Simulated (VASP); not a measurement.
# SnF4 (I4/mmm) in VASP: density of states with PBEsol

Aim: the density of states of SnF4 with PBEsol.

All numbers are computed with VASP 6.6.1; they aren't measurements. Logs are shortened: lines on timing, memory, paths and dates and some standing lists are left out, and cuts for length are marked.

## (1) The cell of the first run

Symmetry: I4/mmm, No. 139, tetragonal system. The conventional cell has a = 4.105 Å, b = 4.105 Å, c = 8.156 Å, α = 90.00°, β = 90.00°, γ = 90.00°. Within 2.5 Å of Sn (site symmetry 4/mmm) lie 6 F at 1.89 to 2.05 Å. Within 2.5 Å of F (site symmetry 4mm) lie 1 Sn at 1.89 Å. F (site symmetry mmm) has 2 Sn at 2.05 Å within 2.7 Å.

## (2) Density of states, PBEsol

The input, POSCAR:

```
SnF4
1.0
   -2.0525662798      2.0525662798      4.0781397722
    2.0525662798     -2.0525662798      4.0781397722
    2.0525662798      2.0525662798     -4.0781397722
Sn F
1 4
Direct
    0.0000000000      0.0000000000      0.0000000000
    0.2315637264      0.2315637264      0.0000000000
    0.7684362736      0.7684362736      0.0000000000
    0.5000000000      0.0000000000      0.5000000000
    0.0000000000      0.5000000000      0.5000000000
```

The input, INCAR.step1:

```
ALGO = Normal
EDIFF = 1E-6
ENCUT = 520
GGA = PS
ISIF = 2
ISMEAR = 0
LASPH = True
LCHARG = True
LREAL = False
LWAVE = False
NBANDS = 29
NELM = 60
PREC = Accurate
SIGMA = 0.02
```

The input, KPOINTS.step1:

```
k-points
0
Gamma
  8 8 8
```

The input, INCAR.step2:

```
ALGO = Normal
EDIFF = 1E-6
ENCUT = 520
GGA = PS
ICHARG = 11
ISIF = 2
ISMEAR = -5
LASPH = True
LCHARG = False
LORBIT = 11
LREAL = False
LWAVE = False
NBANDS = 29
NEDOS = 1001
NELM = 60
PREC = Accurate
SIGMA = 0.02
```

The input, KPOINTS.step2:

```
k-points
0
Gamma
  12 12 12
```

Potentials or basis: VASP PAW PBE potentials, release 64 (Sn_d, F).

On the command line:

```console
$ cat potpaw_PBE.64/Sn_d/POTCAR potpaw_PBE.64/F/POTCAR > POTCAR
$ cp INCAR.step1 INCAR
$ cp KPOINTS.step1 KPOINTS
$ mpirun -np 1 vasp_std > vasp.out
$ cp INCAR.step2 INCAR
$ cp KPOINTS.step2 KPOINTS
$ mpirun -np 1 vasp_std > vasp.out
```

OUTCAR:

```text
EDIFF = 1E-6
   ENCUT = 520
   GGA = PS
   ICHARG = 11
   ISIF = 2
   ISMEAR = -5
   LASPH = True
   LORBIT = 11
   LREAL = False
   NELM = 60
   PREC = Accurate

 ion  position               nearest neighbor table
   1  0.000  0.000  0.000-   2 1.89   3 1.89   4 2.05   5 2.05   5 2.05   4 2.05
   2  0.232  0.232  0.000-   1 1.89
   3  0.768  0.768  0.000-   1 1.89
   4  0.500  0.000  0.500-   1 2.05   1 2.05
   5  0.000  0.500  0.500-   1 2.05   1 2.05

  LATTYP: Found a body centered tetragonal cell.
 ALAT       =     4.1051325596
 C/A-ratio  =     1.9868492493

  Lattice vectors:

 A1 = (  -2.0525662798,   2.0525662798,   4.0781397722)
 A2 = (   2.0525662798,  -2.0525662798,   4.0781397722)
 A3 = (   2.0525662798,   2.0525662798,  -4.0781397722)

Analysis of symmetry for initial positions (statically):
=====================================================================
 Subroutine PRICEL returns:
 Original cell was already a primitive cell.

 Routine SETGRP: Setting up the symmetry group for a
 body centered tetragonal supercell.

 Subroutine GETGRP returns: Found 16 space group operations
 (whereof 16 operations were pure point group operations)
 out of a pool of 16 trial point group operations.

The static configuration has the point symmetry D_4h.

Analysis of symmetry for dynamics (positions and initial velocities):
=====================================================================
 Subroutine PRICEL returns:
 Original cell was already a primitive cell.

 Routine SETGRP: Setting up the symmetry group for a
 body centered tetragonal supercell.

 Subroutine GETGRP returns: Found 16 space group operations
 (whereof 16 operations were pure point group operations)
 out of a pool of 16 trial point group operations.

The dynamic configuration has the point symmetry D_4h.

 Subroutine INISYM returns: Found 16 space group operations
 (whereof 16 operations are pure point group operations),
 and found     1 'primitive' translations

----------------------------------------------------------------------------------------

                                     Primitive cell

  volume of cell :      68.7253

  direct lattice vectors                    reciprocal lattice vectors
    -2.052566280  2.052566280  4.078139772     0.000000000  0.243597493  0.122604920
     2.052566280 -2.052566280  4.078139772     0.243597493  0.000000000  0.122604920
     2.052566280  2.052566280 -4.078139772     0.243597493  0.243597493  0.000000000

  length of vectors
     5.005724789  5.005724789  5.005724789     0.272711762  0.272711762  0.344498878

  position of ions in fractional coordinates (direct lattice)
     0.000000000  0.000000000  0.000000000
     0.231563726  0.231563726  0.000000000
     0.768436274  0.768436274  0.000000000
     0.500000000  0.000000000  0.500000000
     0.000000000  0.500000000  0.500000000

  ion indices of the primitive-cell ions
   primitive index   ion index
                 1           1
                 2           2
                 3           3
                 4           4
                 5           5

----------------------------------------------------------------------------------------

 KPOINTS: k-points

Automatic generation of k-mesh.
 Grid dimensions read from file:
 generate k-points for:   12   12   12

 Generating k-lattice:

  Cartesian coordinates                     Fractional coordinates (reciprocal lattice)
     0.000000000  0.020299791  0.010217077     0.083333333  0.000000000  0.000000000
     0.020299791  0.000000000  0.010217077     0.000000000  0.083333333  0.000000000
     0.020299791  0.020299791  0.000000000     0.000000000  0.000000000  0.083333333

  Length of vectors
     0.022725980  0.022725980  0.028708240

  Shift w.r.t. Gamma in fractional coordinates (k-lattice)
     0.000000000  0.000000000  0.000000000

 TETIRR: Found   2206 inequivalent tetrahedra from    10368

 Subroutine IBZKPT returns following result:
 ===========================================

 Found    163 irreducible k-points:

 Following reciprocal coordinates:
            Coordinates               Weight
  0.000000  0.000000  0.000000      1.000000
  0.083333  0.000000  0.000000      8.000000
  0.166667 -0.000000  0.000000      8.000000
  0.250000  0.000000 -0.000000      8.000000
  0.333333  0.000000 -0.000000      8.000000
  0.416667 -0.000000  0.000000      8.000000
[... 16 lines left out ...]
  0.500000  0.166667 -0.000000     16.000000
 -0.416667  0.166667  0.000000     16.000000
 [... further k-points ...]
   k-points           NKPTS =    163   k-points in BZ     NKDIM =    163   number of bands    NBANDS=     29
   number of dos      NEDOS =   1001   number of ions     NIONS =      5
   total plane-waves  NPLWV =  64000
   dimension x,y,z NGX =    40 NGY =   40 NGZ =   40
   dimension x,y,z NGXF=    80 NGYF=   80 NGZF=   80
   ions per type =               1   4
   NGX,Y,Z   is equivalent  to a cutoff of  13.28, 13.28, 13.28 a.u.
   NGXF,Y,Z  is equivalent  to a cutoff of  26.57, 26.57, 26.57 a.u.
 SYSTEM =  unknown system
   PREC   = accura    normal or accurate (medium, high low for compatibility)
   ISTART =      0    job   : 0-new  1-cont  2-samecut
   ICHARG =     11    charge: 1-file 2-atom 10-const
   ISPIN  =      1    spin polarized calculation?
   LNONCOLLINEAR =      F non collinear calculations
   LSORBIT =      F    spin-orbit coupling
   LASPH  =      T    aspherical Exc in radial PAW
   ENCUT  =  520.0 eV  38.22 Ry    6.18 a.u.   9.31  9.31  9.31*2*pi/ulx,y,z
   NELM   =     60;   NELMIN=  2; NELMDL=  0     # of ELM steps
   EDIFF  = 0.1E-05   stopping-criterion for ELM
   LREAL  =      F    real-space projection
   EDIFFG = 0.1E-04   stopping-criterion for IOM
   NSW    =      0    number of steps for IOM
   IBRION =     -1    ionic relax: 0-MD 1-quasi-New 2-CG
   NFREE  =      0    steps in history (QN), initial steepest desc. (CG)
   ISIF   =      2    stress and relaxation
   ISYM   =      2    0-nonsym 1-usesym 2-fastsym
   POTIM  = 0.5000    time-step for ionic-motion
   TEBEG  =    0.0;   TEEND  =   0.0 temperature during run
   PSTRESS=    0.0 pullay stress
   NELECT =      42.0000    total number of electrons
   NUPDOWN=      -1.0000    fix difference up-down
   EMIN   =  10.00;   EMAX   =-10.00  energy-range for DOS
   EFERMI =   0.00;   METHOD = LEGACY
   ISMEAR =    -5;   SIGMA  =   0.02  broadening in eV -4-tet -1-fermi 0-gaus
   EFERMI_NEDOS =   21; number of points for ismear=-14 and -15
   IALGO  =     38    algorithm
   IMIX   =      4    mixing-type and parameters
     AMIX     =   0.40;   BMIX     =  1.00
     AMIX_MAG =   1.60;   BMIX_MAG =  1.00
  volume/ion in A,a.u.               =      13.75        92.76
  Fermi-wavevector in a.u.,A,eV,Ry     =   1.389267  2.625334 26.260104  1.930063
  Thomas-Fermi vector in A             =   2.513314
   LORBIT       =     11    0 simple, 1 ext, 2 COOP (PROOUT), +10 PAW based schemes
   GGA     = PS    functional components
   LHFCALC =     F    Hartree Fock is set to
   AEXX    =    0.0000 exact exchange contribution
   IVDW    =     0    specifies the selected vdW correction
   LEPSILON=     F    determine dielectric tensor
   LRPA    =     F    only Hartree local field effects (RPA)
 non-spin polarized calculation
 Fermi weights with tetrahedron method with Bloechl corrections
  energy-cutoff  :      520.00
  volume of cell :       68.73
 maximum number of plane-waves:      1864
 NGX is ok and might be reduce to    40

 number of electron      42.0000001 magnetization

 Free energy of the ion-electron system (eV)
  ---------------------------------------------------
  ext. energy  EPLUGINS =         0.00000000
  ---------------------------------------------------
  free energy    TOTEN  =       -23.85559990 eV

  energy without entropy =      -23.85559990  energy(sigma->0) =      -23.85559990

 E-fermi :  -0.5745     XC(G=0):  -9.6412

 val. band max:       -0.6080801546   @ k =   0.5000   0.5000  -0.0000
 cond. band min:       2.6492850932   @ k =   0.0000   0.0000   0.0000
 fundamental gap:      3.2573652478
 Fermi energy:        -0.5745293515

 k-point     1 :       0.0000    0.0000    0.0000
  band No.  band energies     occupation
      1     -22.6094      2.00000
      2     -22.4911      2.00000
      3     -21.9784      2.00000
      4     -20.3878      2.00000
      5     -19.6586      2.00000
      6     -19.5045      2.00000
[... 21 lines left out ...]
     28      15.3476      0.00000
     29      15.4621      0.00000

 k-point     2 :       0.0833    0.0000    0.0000
  band No.  band energies     occupation
      1     -22.5936      2.00000
      2     -22.4712      2.00000
      3     -21.9716      2.00000
      4     -20.3963      2.00000
      5     -19.6597      2.00000
      6     -19.5054      2.00000
[... 21 lines left out ...]
     28      15.1927      0.00000
     29      15.4700      0.00000

 k-point     3 :       0.1667   -0.0000    0.0000
  band No.  band energies     occupation
      1     -22.5713      2.00000
      2     -22.3914      2.00000
      3     -21.9522      2.00000
      4     -20.4198      2.00000
      5     -19.6625      2.00000
      6     -19.5081      2.00000
[... 21 lines left out ...]
     28      15.0161      0.00000
     29      15.4940      0.00000

 k-point     4 :       0.2500    0.0000   -0.0000
  band No.  band energies     occupation
      1     -22.5620      2.00000
      2     -22.2477      2.00000
      3     -21.9230      2.00000
      4     -20.4528      2.00000
      5     -19.6664      2.00000
      6     -19.5118      2.00000
[... 21 lines left out ...]
     28      15.1136      0.00000
     29      15.5324      0.00000

 k-point     5 :       0.3333    0.0000   -0.0000
  band No.  band energies     occupation
      1     -22.5593      2.00000
      2     -22.0792      2.00000
      3     -21.8877      2.00000
      4     -20.4874      2.00000
      5     -19.6703      2.00000
      6     -19.5156      2.00000
[... 21 lines left out ...]
     28      15.3359      0.00000
     29      15.5764      0.00000
[... 510 lines left out ...]
     28      15.0427      0.00000
     29      15.8661      0.00000

 k-point    22 :       0.4167    0.1667    0.0000
  band No.  band energies     occupation
      1     -22.4202      2.00000
      2     -21.9639      2.00000
      3     -21.8092      2.00000
      4     -20.5308      2.00000
      5     -19.6771      2.00000
      6     -19.5182      2.00000
[... 21 lines left out ...]
     28      15.2108      0.00000
     29      16.0561      0.00000

 k-point    23 :       0.5000    0.1667   -0.0000
  band No.  band energies     occupation
      1     -22.4188      2.00000
      2     -21.9189      2.00000
      3     -21.7988      2.00000
      4     -20.5235      2.00000
      5     -19.6782      2.00000
      6     -19.5196      2.00000
[... 21 lines left out ...]
     28      15.1187      0.00000
     29      16.0533      0.00000

 k-point    24 :      -0.4167    0.1667    0.0000
  band No.  band energies     occupation
      1     -22.4173      2.00000
      2     -21.9441      2.00000
      3     -21.8555      2.00000
      4     -20.5013      2.00000
      5     -19.6772      2.00000
      6     -19.5183      2.00000
[... 21 lines left out ...]
     28      14.8994      0.00000
     29      15.8307      0.00000

 [... further k-points ...]

------------------------ aborting loop because EDIFF is reached ----------------------------------------

  FORCE on cell =-STRESS in cart. coord.  units (eV):
  Direction    XX          YY          ZZ          XY          YZ          ZX
  --------------------------------------------------------------------------------------
  -------------------------------------------------------------------------------------
  Total        0.0969042      0.0969042      0.5634638      0.0000000      0.0000000      0.0000000
  in kB        2.2591067      2.2591067     13.1359090      0.0000000      0.0000000      0.0000000
  external PRESSURE =       5.8847074 kB  Pullay stress =       0.0000000 kB

 VOLUME and BASIS-vectors are now :
 -----------------------------------------------------------------------------
  energy-cutoff  :      520.00
  volume of cell :       68.73
      direct lattice vectors                 reciprocal lattice vectors
    -2.052566280  2.052566280  4.078139772     0.000000000  0.243597493  0.122604920
     2.052566280 -2.052566280  4.078139772     0.243597493  0.000000000  0.122604920
     2.052566280  2.052566280 -4.078139772     0.243597493  0.243597493  0.000000000

 POSITION                                       TOTAL-FORCE (eV/Angst)
 -----------------------------------------------------------------------------------
      0.00000      0.00000      0.00000        -0.000000     -0.000000     -0.000000
      0.00000      0.00000      1.88870        -0.000000     -0.000000      0.198014
      0.00000      0.00000      6.26758         0.000000      0.000000     -0.198014
      0.00000      2.05257      0.00000        -0.000000     -0.000000     -0.000000
      2.05257      0.00000      0.00000        -0.000000     -0.000000     -0.000000
 -----------------------------------------------------------------------------------
    total drift:                                0.000000      0.000000     -0.000000

  FREE ENERGIE OF THE ION-ELECTRON SYSTEM (eV)
  ---------------------------------------------------
  free  energy   TOTEN  =       -23.8555999003 eV

  energy  without entropy=      -23.8555999003  energy(sigma->0) =      -23.85559990

 total charge

# of ion       s       p       d       tot
------------------------------------------
    1        0.847   0.999  10.391  12.237
    2        1.744   4.320   0.000   6.065
    3        1.744   4.320   0.000   6.065
    4        1.734   4.369   0.000   6.103
    5        1.734   4.369   0.000   6.103
--------------------------------------------------
tot          7.804  18.378  10.391  36.573
```

It took 9.1 min on 1 thread of Oxide Virtual Turin-like, shared host; peak memory 0.37 GiB.

Results:

- Valence electrons inside the program's atomic spheres: Sn 12.24; F 6.07, 6.10

Levels at points of the mesh, in eV from the valence-band top:
| k point | band 19 | band 20 | band 21 | band 22 | band 23 | band 24 |
| --- | --- | --- | --- | --- | --- | --- |
| (0.00, 0.00, 0.00) | -1.12 | -0.25 | -0.25 | 3.26 | 11.35 | 12.37 |
| (0.50, 0.00, 0.00) | -0.70 | -0.60 | -0.44 | 5.77 | 9.09 | 11.59 |
| (0.50, 0.50, 0.00) | -0.57 | -0.32 | 0.00 | 7.50 | 8.51 | 9.04 |
| (0.50, 0.50, 0.50) | -0.98 | -0.16 | -0.16 | 4.33 | 10.19 | 12.26 |

Caveat: the PAW data sets were made with another functional, which shifts forces and pressure a little; spin-orbit coupling is left out, which moves the levels of the heavy elements.
